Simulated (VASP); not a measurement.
# Li (Fm-3m) in VASP: a series of runs

The runs below take Li through single point, with PBEsol.

Program: VASP 6.6.1. These are calculated values, not measurements. Logs are shortened: lines on timing, memory, paths and dates and some standing lists are left out, and cuts for length are marked.

## 1. The cell of the first run

It takes space group Fm-3m (No. 225, cubic). Conventional cell: a = 3.673 Å, b = 3.673 Å, c = 3.673 Å, α = 90.00°, β = 90.00°, γ = 90.00°. Li (site symmetry m-3m) is surrounded by 12 Li at 2.60 Å.

This isn't the form of Li at room conditions, which is bcc.

## 2. Single point, PBEsol (cell relaxed at 15 GPa)

The input, INCAR:

```
SYSTEM = Li
PREC = Accurate
ENCUT = 520
EDIFF = 1E-7
ISMEAR = -1
SIGMA = 0.05
LREAL = .FALSE.
LASPH = .TRUE.
NELM = 80
ALGO = Normal
ISIF = 2
LWAVE = .FALSE.
LCHARG = .FALSE.
GGA = PS
NBANDS = 8
```

The input, KPOINTS:

```
Automatic mesh
0
G
  22 22 22
  0 0 0
```

The input, POSCAR:

```
Li
1.0
    0.0000000000      1.8365921629      1.8365921629
    1.8365921629      0.0000000000      1.8365921629
    1.8365921629      1.8365921629      0.0000000000
Li
1
Direct
    0.0000000000      0.0000000000      0.0000000000
```

Potentials or basis: VASP PAW PBE potentials, release 64 (Li_sv).

Command:

```console
cat potpaw_PBE.64/Li_sv/POTCAR > POTCAR
mpirun -np 1 vasp_std > vasp.out
```

OUTCAR:

```text
SYSTEM = Li
   PREC = Accurate
   ENCUT = 520
   EDIFF = 1E-7
   ISMEAR = -1
   LREAL = .FALSE.
   LASPH = .TRUE.
   NELM = 80
   ISIF = 2
   GGA = PS

 ion  position               nearest neighbor table
   1  0.000  0.000  0.000-

  LATTYP: Found a face centered cubic cell.
 ALAT       =     3.6731843258

  Lattice vectors:

 A1 = (   0.0000000000,   1.8365921629,   1.8365921629)
 A2 = (   1.8365921629,   0.0000000000,   1.8365921629)
 A3 = (   1.8365921629,   1.8365921629,   0.0000000000)

Analysis of symmetry for initial positions (statically):
=====================================================================
 Subroutine PRICEL returns:
 Original cell was already a primitive cell.

 Routine SETGRP: Setting up the symmetry group for a
 face centered cubic supercell.

 Subroutine GETGRP returns: Found 48 space group operations
 (whereof 48 operations were pure point group operations)
 out of a pool of 48 trial point group operations.

The static configuration has the point symmetry O_h .

Analysis of symmetry for dynamics (positions and initial velocities):
=====================================================================
 Subroutine PRICEL returns:
 Original cell was already a primitive cell.

 Routine SETGRP: Setting up the symmetry group for a
 face centered cubic supercell.

 Subroutine GETGRP returns: Found 48 space group operations
 (whereof 48 operations were pure point group operations)
 out of a pool of 48 trial point group operations.

The dynamic configuration has the point symmetry O_h .

 Subroutine INISYM returns: Found 48 space group operations
 (whereof 48 operations are pure point group operations),
 and found     1 'primitive' translations

----------------------------------------------------------------------------------------

                                     Primitive cell

  volume of cell :      12.3899

  direct lattice vectors                    reciprocal lattice vectors
     0.000000000  1.836592163  1.836592163    -0.272243348  0.272243348  0.272243348
     1.836592163  0.000000000  1.836592163     0.272243348 -0.272243348  0.272243348
     1.836592163  1.836592163  0.000000000     0.272243348  0.272243348 -0.272243348

  length of vectors
     2.597333545  2.597333545  2.597333545     0.471539311  0.471539311  0.471539311

  position of ions in fractional coordinates (direct lattice)
     0.000000000  0.000000000  0.000000000

  ion indices of the primitive-cell ions
[... 75 lines left out ...]
   LREAL  =      F    real-space projection
   EDIFFG = 0.1E-05   stopping-criterion for IOM
   NSW    =      0    number of steps for IOM
   IBRION =     -1    ionic relax: 0-MD 1-quasi-New 2-CG
   NFREE  =      0    steps in history (QN), initial steepest desc. (CG)
   ISIF   =      2    stress and relaxation
   ISYM   =      2    0-nonsym 1-usesym 2-fastsym
   POTIM  = 0.5000    time-step for ionic-motion
   TEBEG  =    0.0;   TEEND  =   0.0 temperature during run
   PSTRESS=    0.0 pullay stress
   NELECT =       3.0000    total number of electrons
   NUPDOWN=      -1.0000    fix difference up-down
   EMIN   =  10.00;   EMAX   =-10.00  energy-range for DOS
   EFERMI =   0.00;   METHOD = LEGACY
   ISMEAR =    -1;   SIGMA  =   0.05  broadening in eV -4-tet -1-fermi 0-gaus
   EFERMI_NEDOS =   21; number of points for ismear=-14 and -15
   IALGO  =     38    algorithm
   IMIX   =      4    mixing-type and parameters
     AMIX     =   0.40;   BMIX     =  1.00
     AMIX_MAG =   1.60;   BMIX_MAG =  1.00
  volume/ion in A,a.u.               =      12.39        83.61
  Fermi-wavevector in a.u.,A,eV,Ry     =   1.020374  1.928226 14.165871  1.041162
  Thomas-Fermi vector in A             =   2.153939
   LORBIT       =      0    0 simple, 1 ext, 2 COOP (PROOUT), +10 PAW based schemes
   GGA     = PS    functional components
   LHFCALC =     F    Hartree Fock is set to
   AEXX    =    0.0000 exact exchange contribution
   IVDW    =     0    specifies the selected vdW correction
   LEPSILON=     F    determine dielectric tensor
   LRPA    =     F    only Hartree local field effects (RPA)
 non-spin polarized calculation
  energy-cutoff  :      520.00
  volume of cell :       12.39
 maximum number of plane-waves:       343
   NGX =  9   NGY =  9   NGZ =  9

 number of electron       3.0000005 magnetization

 Free energy of the ion-electron system (eV)
  ---------------------------------------------------
  ext. energy  EPLUGINS =         0.00000000
  ---------------------------------------------------
  free energy    TOTEN  =        -1.71093419 eV

  energy without entropy =       -1.70764001  energy(sigma->0) =       -1.70928710

 E-fermi :   2.3245     XC(G=0):  -8.3391

 val. band max:        2.2888932136   @ k =   0.4545   0.3182   0.0455
 cond. band min:       2.3294425856   @ k =   0.5000   0.2727   0.0909
 fundamental gap:      0.0405493720
 Fermi energy:         2.3245449137

 k-point     1 :       0.0000    0.0000    0.0000
  band No.  band energies     occupation
      1     -42.9179      2.00000
      2      -1.7171      2.00000
      3      22.4491      0.00000
      4      22.4491      0.00000
      5      22.4491      0.00000
      6      27.3199      0.00000
      7      27.3199      0.00000
      8      27.3199      0.00000
[... 243 lines left out ...]
 k-point    24 :      -0.4545    0.0455    0.0000
  band No.  band energies     occupation
      1     -42.8008      2.00000
      2       1.9975      1.99712
      3       7.4592      0.00000
      4      19.5435      0.00000
      5      19.8958      0.00000
      6      23.8819      0.00000
      7      25.2509      0.00000
      8      27.5124      0.00000

 [... further k-points ...]

------------------------ aborting loop because EDIFF is reached ----------------------------------------

  FORCE on cell =-STRESS in cart. coord.  units (eV):
  Direction    XX          YY          ZZ          XY          YZ          ZX
  --------------------------------------------------------------------------------------
  -------------------------------------------------------------------------------------
  Total        1.1480336      1.1480336      1.1480336     -0.0000000     -0.0000000      0.0000000
  in kB      148.4557473    148.4557473    148.4557473     -0.0000000     -0.0000000      0.0000000
  external PRESSURE =     148.4557473 kB  Pullay stress =       0.0000000 kB

 VOLUME and BASIS-vectors are now :
 -----------------------------------------------------------------------------
  energy-cutoff  :      520.00
  volume of cell :       12.39
      direct lattice vectors                 reciprocal lattice vectors
     0.000000000  1.836592163  1.836592163    -0.272243348  0.272243348  0.272243348
     1.836592163  0.000000000  1.836592163     0.272243348 -0.272243348  0.272243348
     1.836592163  1.836592163  0.000000000     0.272243348  0.272243348 -0.272243348

 POSITION                                       TOTAL-FORCE (eV/Angst)
 -----------------------------------------------------------------------------------
      0.00000      0.00000      0.00000        -0.000000      0.000000      0.000000
 -----------------------------------------------------------------------------------
    total drift:                                0.000000      0.000000      0.000000

  FREE ENERGIE OF THE ION-ELECTRON SYSTEM (eV)
  ---------------------------------------------------
  free  energy   TOTEN  =        -1.7109341933 eV

  energy  without entropy=       -1.7076400072  energy(sigma->0) =       -1.70928710
```

stdout:

```text
POSCAR found type information on POSCAR Li
 POSCAR found :  1 types and       1 ions
 scaLAPACK will be used
 -----------------------------------------------------------------------------
|                                                                             |
|                                                                             |
|     You enforced a specific xc type in the INCAR file but a different       |
|     I HOPE YOU KNOW WHAT YOU ARE DOING!                                     |
|                                                                             |
 -----------------------------------------------------------------------------

 LDA part: xc-table for (Slater+PW92), standard interpolation
 POSCAR, INCAR and KPOINTS ok, starting setup
 FFT: planning ... GRIDC
 FFT: planning ... GRID_SOFT
 FFT: planning ... GRID
 WAVECAR not read
 entering main loop
```

Run time: 12 s. Hardware: 1 thread of Intel Xeon 6975P-C (Granite Rapids), shared host; peak memory 0.13 GiB.

Results:

```yaml
Free_energy: -1.7109 eV
Band_gap_on_the_k_mesh: none (metal or under the smearing width)
```

Levels at points of the mesh, in eV from the Fermi level:
```csv
k point,band 1,band 2,band 3,band 4,band 5
"(0.00, 0.00, 0.00)",-45.24,-4.04,20.12,20.12,20.12
"(0.50, 0.00, 0.00)",-45.13,-0.30,5.00,17.68,17.68
"(0.50, 0.50, 0.00)",-45.09,1.91,6.81,11.66,11.66
```

Caveat: the cutoff is under 1.25 times the usual one of these potentials, so pressure, stress and relaxed cells hold a basis-set (Pulay) error; the PAW data sets were made with another functional, which shifts forces and pressure a little.

## 3. Single point, PBEsol (cell relaxed at 10 GPa)

The input, INCAR:

```
SYSTEM = Li
  PREC = Accurate
  ENCUT = 520
  EDIFF = 1E-6
  ISMEAR = -1
  SIGMA = 0.05
  LREAL = .FALSE.
  LASPH = .TRUE.
  NELM = 80
  ALGO = Normal
  ISIF = 2
  LWAVE = .FALSE.
  LCHARG = .TRUE.
  GGA = PS
  LELF = .TRUE.
  LVHAR = .TRUE.
  NBANDS = 8
```

The input, KPOINTS:

```
regular mesh
0
G
  22 22 22
  0 0 0
```

The input, POSCAR:

```
Li
1.0
    0.0000000000      1.9008128642      1.9008128642
    1.9008128642      0.0000000000      1.9008128642
    1.9008128642      1.9008128642      0.0000000000
Li
1
Direct
    0.0000000000      0.0000000000      0.0000000000
```

Potentials or basis: VASP PAW PBE potentials, release 64 (Li_sv).

Command:

```console
cat potpaw_PBE.64/Li_sv/POTCAR > POTCAR
mpirun -np 1 vasp_std > vasp.out
```

Wall time 13 s (1 thread of Intel Xeon 6975P-C (Granite Rapids), shared host); peak memory 0.13 GiB.

It converged, with:

* Free energy: -1.8155 eV
* Band gap on the k mesh: none (metal or under the smearing width)

Levels at points of the mesh, in eV from the Fermi level:
```tsv
k point	band 1	band 2	band 3	band 4	band 5
(0.00, 0.00, 0.00)	-45.35	-3.98	18.78	18.78	18.78
(0.50, 0.00, 0.00)	-45.27	-0.23	4.48	16.50	16.50
(0.50, 0.50, 0.00)	-45.24	1.82	6.31	10.90	10.90
```

Caveat: the cutoff is under 1.25 times the usual one of these potentials, so pressure, stress and relaxed cells hold a basis-set (Pulay) error; the PAW data sets were made with another functional, which shifts forces and pressure a little.

(Part 1 of 2 ends here.)
